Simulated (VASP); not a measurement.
# H-terminated Si(111): relaxation, ionisation energy and affinity, part 3 of 3

Where do the bulk band edges lie against the vacuum outside H-terminated Si(111)?

VASP 6.6.1, plane waves and PAW; the level of theory is named at each step.

So far, gap on the k-mesh (eV): step 3 (band edges of the bulk) 0.614.

**5. Potential and states of the slab**

Level of this step: PBE; plane waves and PAW (Si, H) (VASP).

A static run writes the electrostatic potential without exchange and correlation (LVHAR), which is flat in the vacuum and gives the level to count from. The dipole correction cancels the field that unlike faces would set up across the vacuum.

INCAR

```
SYSTEM = Si4H
PREC = Normal
ENCUT = 320
EDIFF = 1E-06
NELM = 120
ISMEAR = 0
SIGMA = 0.03
LREAL = .FALSE.
ALGO = Fast
GGA = PE
NBANDS = 27
LORBIT = 11
LWAVE = .FALSE.
LCHARG = .TRUE.
KPAR = 4
IDIPOL = 3
LDIPOL = .TRUE.
DIPOL = 0.5 0.5 0.5
LVHAR = .TRUE.
LVACPOTAV = .TRUE.
NEDOS = 1500
```

POSCAR

```
Si4H
1.0
    3.8669468309      0.0000000000      0.0000000000
    1.9334734154      3.3488741906      0.0000000000
    0.0000000000      0.0000000000     29.2013838146
Si H
8 2
Direct
    0.6666666700      0.6666666700      0.3250460478
    0.0000000000      0.0000000000      0.3512263299
    0.0000000000      0.0000000000      0.4323315587
    0.3333333300      0.3333333300      0.4594584914
    0.3333333300      0.3333333300      0.5405415086
    0.6666666700      0.6666666700      0.5676684413
    0.6666666700      0.6666666700      0.6487736701
    0.0000000000      0.0000000000      0.6749539522
    0.6666666700      0.6666666700      0.2734300790
    0.0000000000      0.0000000000      0.7265699210
```

KPOINTS

```
Automatic mesh
0
Gamma
9 9 1
0 0 0
```

KPOINTS_OPT

```
Line mode
14
Line-mode
Reciprocal
  0.00000000   0.00000000   0.00000000 GAMMA
  0.00000000  -0.50000000   0.00000000 M

  0.00000000  -0.50000000   0.00000000 M
  0.33333333  -0.33333333   0.00000000 K

  0.33333333  -0.33333333   0.00000000 K
  0.00000000   0.00000000   0.00000000 GAMMA
```

PAW data sets: Si and H (PBE family, release 64).

Run with:

```console
mpirun -np 4 vasp_std
```

The program printed:

```text
[... set-up lines as in an earlier step ...]
 entering main loop
       N       E                     dE             d eps       ncg     rms          rms(c)
DAV:   1     0.106590076858E+03    0.10659E+03   -0.88708E+03   648   0.641E+02
DAV:   2    -0.412690146647E+02   -0.14786E+03   -0.14029E+03   919   0.143E+02
DAV:   3    -0.509291802752E+02   -0.96602E+01   -0.95495E+01   767   0.379E+01
DAV:   4    -0.512208979742E+02   -0.29172E+00   -0.29096E+00   989   0.811E+00
DAV:   5    -0.512298741832E+02   -0.89762E-02   -0.89731E-02   930   0.126E+00    0.108E+01
RMM:   6    -0.503739009191E+02    0.85597E+00   -0.40639E-01   669   0.230E+00    0.646E+00
RMM:   7    -0.499625114129E+02    0.41139E+00   -0.11153E+00   763   0.397E+00    0.607E-01
RMM:   8    -0.499574927147E+02    0.50187E-02   -0.93472E-02   788   0.132E+00    0.235E-01
RMM:   9    -0.499571367299E+02    0.35598E-03   -0.21134E-02   840   0.625E-01    0.207E-01
RMM:  10    -0.499567166154E+02    0.42011E-03   -0.52483E-03   856   0.322E-01    0.137E-01
RMM:  11    -0.499562517408E+02    0.46487E-03   -0.27418E-03   828   0.202E-01    0.630E-02
RMM:  12    -0.499563160076E+02   -0.64267E-04   -0.86542E-04   933   0.117E-01    0.329E-02
RMM:  13    -0.499570746596E+02   -0.75865E-03   -0.24449E-04   778   0.660E-02    0.198E-02
RMM:  14    -0.499572810538E+02   -0.20639E-03   -0.12217E-04   820   0.412E-02    0.120E-02
RMM:  15    -0.499575788004E+02   -0.29775E-03   -0.60491E-05   825   0.283E-02    0.699E-03
RMM:  16    -0.499576152609E+02   -0.36461E-04   -0.14083E-05   784   0.150E-02    0.523E-03
RMM:  17    -0.499576654443E+02   -0.50183E-04   -0.32726E-06   633   0.716E-03    0.356E-03
RMM:  18    -0.499576979084E+02   -0.32464E-04   -0.39315E-06   696   0.644E-03    0.264E-03
RMM:  19    -0.499577169090E+02   -0.19001E-04   -0.16947E-06   639   0.411E-03    0.113E-03
RMM:  20    -0.499577259650E+02   -0.90560E-05   -0.53830E-07   561   0.238E-03    0.701E-04
RMM:  21    -0.499577341313E+02   -0.81663E-05   -0.44232E-07   567   0.194E-03    0.854E-04
RMM:  22    -0.499577354085E+02   -0.12772E-05   -0.55215E-08   339   0.118E-03    0.359E-04
RMM:  23    -0.499577359231E+02   -0.51464E-06   -0.28115E-08   305   0.110E-03
 -----------------------------------------------------------------------------
|                                                                             |
|           W    W    AA    RRRRR   N    N  II  N    N   GGGG   !!!           |
|           W    W   A  A   R    R  NN   N  II  NN   N  G    G  !!!           |
|           W    W  A    A  R    R  N N  N  II  N N  N  G       !!!           |
|           W WW W  AAAAAA  RRRRR   N  N N  II  N  N N  G  GGG   !            |
|           WW  WW  A    A  R   R   N   NN  II  N   NN  G    G                |
|           W    W  A    A  R    R  N    N  II  N    N   GGGG   !!!           |
|                                                                             |
|     Did not find any points to average over, which means that no vacuum     |
|     field-free region was found. Please increase the size of  your cell     |
|     in the dimension of the dipole correction to obtain accurate            |
|     workfunction values.                                                    |
|                                                                             |
 -----------------------------------------------------------------------------

   1 F= -.49957736E+02 E0= -.49957736E+02  d E =-.427719E-11
 Start KPOINTS_OPT (optional k-point list driver)
k-point batch [1-12\42]
       N       E                     dE             ncg
DAV:   1    -0.114220333152E+03   -0.34567E+04      648
DAV:   2    -0.179956300441E+04   -0.16853E+04      939
DAV:   3    -0.192749227500E+04   -0.12793E+03      796
DAV:   4    -0.193148504570E+04   -0.39928E+01      992
DAV:   5    -0.193156126783E+04   -0.76222E-01      973
DAV:   6    -0.193156524329E+04   -0.39755E-02     1048
DAV:   7    -0.193156541421E+04   -0.17092E-03      957
DAV:   8    -0.193156542500E+04   -0.10793E-04      920
DAV:   9    -0.193156542585E+04   -0.84521E-06      677
[...]
k-point batch [37-42\42]
       N       E                     dE             ncg
DAV:   1     0.395249288350E+04   -0.51203E+03      324
DAV:   2     0.311544606122E+04   -0.83705E+03      465
DAV:   3     0.304604012876E+04   -0.69406E+02      402
DAV:   4     0.304362081278E+04   -0.24193E+01      528
DAV:   5     0.304356824303E+04   -0.52570E-01      496
DAV:   6     0.304356611593E+04   -0.21271E-02      544
DAV:   7     0.304356600558E+04   -0.11035E-03      544
DAV:   8     0.304356600101E+04   -0.45737E-05      472
DAV:   9     0.304356600065E+04   -0.36116E-06      392
```

Elapsed: 36 s, on 4 MPI ranks of AMD EPYC 7R43, shared host; peak memory 0.93 GiB; 2.3 min of CPU time.

OUTCAR, selected parts (step 5):

```text
   NELECT =      34.0000    total number of electrons

 dipolmoment           0.000000      0.000000      0.000000 electrons x Angstroem

 E-fermi :  -0.1185

 k-point     1 :       0.0000    0.0000    0.0000
  band No.  band energies     occupation
    ...
     13      -0.9552      2.00000
     14      -0.5873      2.00000
     15      -0.5873      2.00000
     16      -0.2472      2.00000
     17      -0.2472      2.00000
     18       1.4298      0.00000
     19       1.6540      0.00000
     20       2.0213      0.00000
     21       2.3586      0.00000
     22       2.7020      0.00000
    ...

  Total       -0.2107088     -0.2107088     -0.6926972      0.0000000      0.0000000     -0.0000000
  in kB       -0.8927353     -0.8927353     -2.9348338      0.0000000      0.0000000     -0.0000000
  external PRESSURE =      -1.5734348 kB  Pullay stress =       0.0000000 kB

 POSITION                                       TOTAL-FORCE (eV/Angst)
 -----------------------------------------------------------------------------------
      3.86695      2.23258      9.49179        -0.000000      0.000000     -0.001336
      0.00000      0.00000     10.25629        -0.000000     -0.000000      0.008920
      0.00000      0.00000     12.62468        -0.000000     -0.000000     -0.011660
      1.93347      1.11629     13.41682         0.000000      0.000000     -0.007755
      1.93347      1.11629     15.78456        -0.000000      0.000000      0.007755
      3.86695      2.23258     16.57670         0.000000      0.000000      0.011660
      3.86695      2.23258     18.94509        -0.000000      0.000000     -0.008920
      0.00000      0.00000     19.70959         0.000000      0.000000      0.001336
      3.86695      2.23258      7.98454        -0.000000      0.000000      0.026480
      0.00000      0.00000     21.21685         0.000000     -0.000000     -0.026480
 -----------------------------------------------------------------------------------
    total drift:                               -0.000002     -0.000001     -0.000004

  FREE ENERGIE OF THE ION-ELECTRON SYSTEM (eV)
  ---------------------------------------------------
  free  energy   TOTEN  =       -49.9577359231 eV

  energy  without entropy=      -49.9577359231  energy(sigma->0) =      -49.95773592

 vacuum level on the upper side and lower side of the slab         4.527         4.527

[... 8 parts as in an earlier step ...]

[... 9 further parts left out ...]
```

Numbers from this step:

| Property | Result |
| --- | --- |
| electronic cycles | 23 |
| Fermi energy | -0.1185 eV |
| least gap on mesh and path | 1.008 eV |
| least direct gap on mesh and path | 1.677 eV |
| vacuum levels | 4.527, 4.527 eV |
| ionisation potentials of the upper and lower face | 4.774, 4.774 eV |
| electron affinities of the upper and lower face | 3.767, 3.767 eV |

Electronic bands along the path, in eV, zero at the valence-band top; v1 is the highest filled band, c1 the lowest empty one:

```tsv
point	v4	v3	v2	v1	c1	c2	c3	c4
Γ	-0.34	-0.34	0.00	0.00	1.68	1.90	2.27	2.61
0.46 of the way	-1.54	-1.06	-1.05	-0.62	1.61	1.93	2.38	2.63
M	-2.20	-1.69	-1.62	-1.23	1.01	1.41	1.51	2.02
0.54 of the way	-2.81	-2.64	-2.11	-1.68	1.73	2.78	2.84	2.95
K	-3.26	-2.22	-2.22	-2.22	2.26	2.31	2.31	3.54
0.46 of the way	-2.08	-2.06	-2.01	-0.99	2.45	2.45	3.38	3.45
Γ	-0.34	-0.34	0.00	0.00	1.68	1.90	2.27	2.61
```

Of the projections kept (Si, H), the largest for each band there; the rest of the weight can lie on other orbitals:

```tsv
point	v4	v3	v2	v1	c1	c2	c3	c4
Γ	Si 1.00	Si 1.00	Si 1.00	Si 1.00	Si 0.99	Si 0.97	Si 0.97	Si 0.96
M	Si 1.00	Si 1.00	Si 0.92	Si 1.00	Si 0.99	Si 0.99	Si 0.92	Si 0.96
K	Si 0.66	Si 0.98	Si 0.98	Si 1.00	Si 0.99	Si 0.89	Si 0.89	Si 0.97
Γ	Si 1.00	Si 1.00	Si 1.00	Si 1.00	Si 0.99	Si 0.97	Si 0.97	Si 0.96
```

The planar average of the electrostatic potential oscillates, so the rows of the table below give means over windows of 1 Å about each position, cut where the curve ends. Its maxima inside the range that stand out by 2 % of the span (Å: eV): 11.4: 2.05, 14.6: 2.09, 17.8: 2.05. Its minima: 9.9: -13.4, 13.0: -13.1, 16.2: -13.1, 19.3: -13.4.

Zero at the Fermi level. Table of planar average of the electrostatic potential by height; means over each step:

height (Å), planar average of the electrostatic potential (eV) and a bar from the least value:
```
        0        4.6 ##############################
        1        4.6 ##############################
        2        4.6 ##############################
        3        4.6 ##############################
        4        4.6 ##############################
        5        4.6 ##############################
        6        4.6 ##############################
        7        4.4 ##############################
        8        2.9 ###########################
        9       -4.4 ##############
       10      -12.2 
       11       -1.4 ###################
       12       -2.7 #################
       13      -12.1 
       14       -3.2 ################
       15       -0.9 ####################
       16      -11.8 #
       17       -5.3 ############
       18        0.3 ######################
       19      -11.1 ##
       20       -7.1 #########
       21        2.4 ##########################
       22        4.3 #############################
       23        4.6 ##############################
       24        4.6 ##############################
       25        4.6 ##############################
       26        4.6 ##############################
       27        4.6 ##############################
       28        4.6 ##############################
       29        4.6 ##############################
```

Density of states in the PAW spheres, an atom over height of the layer and energy from the Fermi level.

Values in states/eV, 22 rows by 10 columns, each cell a mean:
```
0.000 0.000 0.000 0.000 0.000 0.000 0.000 0.000 0.000 0.000
0.000 0.006 0.003 0.008 0.007 0.007 0.008 0.003 0.006 0.000
0.000 0.028 0.020 0.031 0.030 0.030 0.031 0.020 0.028 0.000
0.014 0.079 0.094 0.076 0.093 0.093 0.076 0.094 0.079 0.014
0.022 0.164 0.195 0.217 0.241 0.241 0.217 0.195 0.164 0.022
0.029 0.229 0.293 0.231 0.273 0.273 0.231 0.293 0.229 0.029
0.039 0.204 0.246 0.301 0.280 0.280 0.301 0.246 0.204 0.039
0.066 0.262 0.365 0.353 0.240 0.240 0.353 0.365 0.262 0.066
0.070 0.229 0.255 0.252 0.254 0.254 0.252 0.255 0.229 0.070
0.147 0.285 0.237 0.283 0.324 0.324 0.283 0.237 0.285 0.147
0.068 0.180 0.166 0.123 0.127 0.127 0.123 0.166 0.180 0.068
0.262 0.377 0.271 0.134 0.149 0.149 0.134 0.271 0.377 0.262
0.153 0.152 0.099 0.162 0.158 0.158 0.162 0.099 0.152 0.153
0.039 0.029 0.023 0.044 0.045 0.045 0.044 0.023 0.029 0.039
0.032 0.039 0.041 0.082 0.076 0.076 0.082 0.041 0.039 0.032
0.039 0.061 0.068 0.116 0.105 0.105 0.116 0.068 0.061 0.039
0.111 0.149 0.165 0.082 0.088 0.088 0.082 0.165 0.149 0.111
0.033 0.093 0.141 0.142 0.126 0.126 0.142 0.141 0.093 0.033
0.087 0.218 0.312 0.277 0.292 0.292 0.277 0.312 0.218 0.087
0.029 0.103 0.146 0.094 0.144 0.144 0.094 0.146 0.103 0.029
0.023 0.080 0.049 0.069 0.059 0.059 0.069 0.049 0.080 0.023
0.028 0.122 0.046 0.066 0.046 0.046 0.066 0.046 0.122 0.028
```
Columns: height of the layer (Å) from 8 to 21.2 (not evenly spaced); rows upwards: energy from the Fermi level (eV) from -7.9 to 0.5.

Electrostatic potential energy in the ca plane at fractional y = 0.000, with atoms of Si and H within 0.2 Å of it. With pseudopotentials it is smooth inside the atoms' cores, unlike the true potential.

Values in eV, 6 rows by 16 columns, each cell a mean:
```
  5   5   5   5   5   5   4   4  -2 -45 -18 -30 -36   1   3   3
  5   5   5   5   5   5   4   4   1  -5  -1  -3  -4   2   2   1
  5   5   5   5   5   5   4   3  -1  -1   3   2  -2   0   0  -4
  5   5   5   5   5   5   4   4   0  -1   2   2  -1   0   1  -3
  5   5   5   5   5   5   4   4   0 -14  -4  -8 -11   2   3   2
  5   5   5   5   5   5   4   4  -4 -53 -24 -36 -43   0   3   3
```
Columns run along c (16.0 Å, from fractional 0.03 to 0.57 of the cell; values clipped at the 3rd and 97th percentile), rows up along a (3.9 Å). Atoms in or near the plane, at fractional coordinates: Si at (0.35, 0.00), Si at (0.43, 0.00).

Valence density in the ca plane at fractional y = 0.000, with atoms of Si and H within 0.2 Å of it. It is the smooth field of the valence electrons, not physical close to the nuclei.

Values in units of 1e-1 e/Å³, 6 rows by 16 columns, each cell a mean:
```
2.6 2.1 0.4 0.5 0.5 0.4 2.5 2.6 6.1 2.3 0.1 0.0 0.0 0.0 0.0 0.0
3.3 2.0 0.7 1.7 1.5 0.8 2.4 3.1 1.3 0.3 0.0 0.0 0.0 0.0 0.0 0.0
1.9 1.8 1.3 3.8 3.4 1.3 2.0 1.7 0.4 0.1 0.0 0.0 0.0 0.0 0.0 0.0
2.2 1.9 1.2 3.2 2.9 1.1 2.1 2.0 0.5 0.1 0.0 0.0 0.0 0.0 0.0 0.0
3.7 2.1 0.6 1.2 1.1 0.6 2.5 3.5 2.1 0.6 0.0 0.0 0.0 0.0 0.0 0.0
1.4 2.1 0.3 0.4 0.4 0.4 2.3 1.6 8.4 3.4 0.1 0.0 0.0 0.0 0.0 0.0
```
Columns run along c (16.0 Å, from fractional 0.43 to 0.97 of the cell), rows up along a (3.9 Å). Atoms in or near the plane, at fractional coordinates: Si at (0.43, 0.00), Si at (0.67, 0.00), H at (0.73, 0.00).

The map of layer states is cut here 0.5 eV above the Fermi level, so it leaves out the states above that.

The vacuum level lies 4.77 eV above the highest filled level at the upper face; both faces agree, as the slab has next to no dipole.

The program found no field-free point at its default tolerance, but its printed level agrees with the flat part of the planar average.

**6. Lining up bulk and slab**

This step: band edges against the vacuum, PBE; plane waves and PAW (VASP 6.6.1).

No new run; the numbers come from the runs before.

Numbers from this step:

```yaml
ionisation_energy: 4.649 eV
offset_spread: 0.002700 eV
bulk_gap: 0.6138 eV
slab_gap: 1.008 eV
electron_affinity: 4.035 eV
```

The averaged core potentials of the four middle atoms lie -5.739 eV from those of the bulk run. The bulk valence top (5.617 eV), moved by that offset, is taken from the upper vacuum level (4.527 eV).

**7. Outcome**

```
ionisation energy : 4.65 eV
electron affinity : 4.03 eV
```

What this shows: The bulk valence-band top lies 4.65 eV below the vacuum of H-terminated Si(111), and the conduction-band bottom 4.03 eV. The slab's least gap is 1.01 eV, against 0.61 eV in the bulk. Confinement widens it, surface states can narrow it, and the two gaps need not lie at the same wave vector; the faces' own affinities count to the slab's lowest empty state. The offsets of the four middle atoms spread by 0.00 eV; a shift common to all four would not show in it. The bulk edges are read on a mesh, so a band minimum between its points makes the gap too large and the affinity too small. One thickness was run. Semilocal band edges put the valence top too high and the gap too small.

Comparison with the measured values:

```
                         quantity  measured              PBE
band gap (gap on the k-mesh) (eV)      1.12  0.61 (-0.51 eV)
```

Measured values from pmc:6179974 (2018).

**Verdict.** The band gap is off by -0.51 eV. Local and semilocal functionals usually give gaps below the measured ones. The computed gap is read on a k-mesh, which can miss the band edges. An optical gap can lie under the band gap by the exciton's binding. Zero-point and thermal motion shift the measured gap.

[Lines on the potential files, build, host, timing and source positions are cut from VASP's logs without a mark.]

[Logs are printed without paths, hosts, clocks, repeated set-up lines and the standing remarks that a program may print on its own settings, such as how far it seeks lower states.]

[Hosts, paths, dates, database ids (printed as entryN), source tags and the programs' standing remarks are cut or masked in the printed files.]

[Runs that stopped without an error message from VASP are left out.]

[In band tables of VASP the shares of atoms and orbitals are scaled to a sum of 1 inside the atoms' spheres.]
